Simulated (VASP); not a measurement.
**A VASP 6.6.1 single-point calculation on KCaF3**

INCAR

```
LASPH = .TRUE.
NSW = 0
LWAVE = .FALSE.
EDIFF = 1E-7
PREC = Accurate
LCHARG = .FALSE.
ENCUT = 520
ISIF = 2
NBANDS = 28
BMIX = 2
SIGMA = 0.02
GGA = PE
LREAL = .FALSE.
ISPIN = 2
IBRION = -1
NELM = 81
MAGMOM = 0.5 0.5 0.5 0.5 0.5
ISMEAR = -1
```

KPOINTS

```
KPOINTS created by Atomic Simulation Environment
0
Gamma
9 9 9
0 0 0
```

POSCAR

```
K  Ca F
 1.0000000000000000
     4.4160245713319313    0.0000000000000000    0.0000000000000000
     0.0000000000000000    4.4160245713319313    0.0000000000000000
     0.0000000000000000    0.0000000000000000    4.4160245713319313
 K   Ca  F
   1   1   3
Cartesian
  2.2080122856659656  2.2080122856659656  2.2080122856659656
 -0.0000000000000000 -0.0000000000000000  0.0000000000000000
  0.0000000000000000  2.2080122856659656  0.0000000000000000
  0.0000000000000000 -0.0000000000000000  2.2080122856659656
  2.2080122856659656  0.0000000000000000  0.0000000000000000
```

The recommended PBE PAW datasets give the neutral cell 40 valence electrons.

Command

```
mpirun -np 1 vasp_std
```

Question: Predict the outcome of this run.

Answer: It converged. Results: pressure 2.4 GPa; magnetic moment of the cell 0.00 μB.

OSZICAR

```
N       E                     dE             d eps       ncg     rms          rms(c)
DAV:   1     0.376980964204E+03    0.37698E+03   -0.21155E+04  3920   0.137E+03
DAV:   2    -0.409836999431E+01   -0.38108E+03   -0.37079E+03  4740   0.392E+02
DAV:   3    -0.265246428809E+02   -0.22426E+02   -0.22351E+02  5068   0.972E+01
DAV:   4    -0.280480996150E+02   -0.15235E+01   -0.15211E+01  6968   0.155E+01
DAV:   5    -0.280567597752E+02   -0.86602E-02   -0.86598E-02  4876   0.138E+00    0.122E+01
DAV:   6    -0.259366100871E+02    0.21201E+01   -0.68021E+00  4444   0.146E+01    0.420E+00
DAV:   7    -0.257497438276E+02    0.18687E+00   -0.76366E-01  5552   0.451E+00    0.262E+00
DAV:   8    -0.256320554022E+02    0.11769E+00   -0.16453E-01  5396   0.289E+00    0.147E+00
DAV:   9    -0.255805549872E+02    0.51500E-01   -0.58193E-02  6548   0.149E+00    0.770E-01
DAV:  10    -0.255718505571E+02    0.87044E-02   -0.26263E-02  5868   0.918E-01    0.498E-01
DAV:  11    -0.255647697141E+02    0.70808E-02   -0.17298E-02  5548   0.950E-01    0.264E-01
DAV:  12    -0.255658572385E+02   -0.10875E-02   -0.34162E-03  6656   0.420E-01    0.209E-01
DAV:  13    -0.255667090541E+02   -0.85182E-03   -0.16822E-03  6660   0.293E-01    0.112E-01
DAV:  14    -0.255668538922E+02   -0.14484E-03   -0.53812E-04  5684   0.149E-01    0.445E-02
DAV:  15    -0.255669289999E+02   -0.75108E-04   -0.11832E-04  4908   0.825E-02    0.203E-02
DAV:  16    -0.255669498971E+02   -0.20897E-04   -0.45804E-05  4780   0.524E-02    0.876E-03
DAV:  17    -0.255669531028E+02   -0.32058E-05   -0.49421E-06  5060   0.179E-02    0.495E-03
DAV:  18    -0.255669551673E+02   -0.20645E-05   -0.14527E-06  6496   0.752E-03    0.281E-03
DAV:  19    -0.255669560141E+02   -0.84678E-06   -0.43859E-07  5232   0.451E-03    0.956E-04
DAV:  20    -0.255669561383E+02   -0.12420E-06   -0.57244E-08  3352   0.198E-03    0.508E-04
DAV:  21    -0.255669561438E+02   -0.55265E-08   -0.23105E-08  3404   0.113E-03
   1 F= -.25566956E+02 E0= -.25566956E+02  d E =-.739961E-12  mag=    -0.0000
```

On sound settings PBE gives a gap of 6.33 eV on its mesh and a pressure of 2.4 GPa for the intended cell.

Timing: the VASP run behind this (5 atoms in its input) took 4 min of wall time on one MPI rank of Intel Xeon Platinum 8488C. The host was shared with other jobs, which can slow a run.
